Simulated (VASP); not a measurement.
A run of VASP 6.6.1:

File INCAR:

```
SYSTEM = TbSi2
PREC = Accurate
ENCUT = 520
EDIFF = 1E-7
ISMEAR = -1
SIGMA = 0.05
LREAL = .FALSE.
LASPH = .TRUE.
NELM = 100
ALGO = Normal
ISIF = 2
LWAVE = .FALSE.
LCHARG = .TRUE.
ISPIN = 2
MAGMOM = 6 0 0
LORBIT = 11
LMAXMIX = 6
GGA = PE
LELF = .TRUE.
LVHAR = .TRUE.
NBANDS = 24
```

The input KPOINTS:

```
Automatic mesh
0
G
  8 8 7
  0 0 0
```

The input POSCAR:

```
TbSi2
1.0
    3.8470000000      0.0000000000      0.0000000000
   -1.9235000000      3.3315997284      0.0000000000
    0.0000000000      0.0000000000      4.1460000000
Tb Si
1 2
Direct
    0.0000000000      0.0000000000      0.0000000000
    0.6666666667      0.3333333333      0.5000000000
    0.3333333333      0.6666666667      0.5000000000
```

Potentials or basis: VASP PAW PBE potentials, release 64 (Tb, Si).

Launch:

```sh
$ cat potpaw_PBE.64/Tb/POTCAR potpaw_PBE.64/Si/POTCAR > POTCAR
$ mpirun -np 1 vasp_std > vasp.out
```

Hardware: 1 thread of AMD EPYC 9R45 (Zen 5) (shared host).

Estimate the wall time of this run.

Wall time 4 min on 1 thread of AMD EPYC 9R45 (Zen 5), on a shared host, peak memory 0.23 GiB. Counts: scf iterations 53, k points 40.
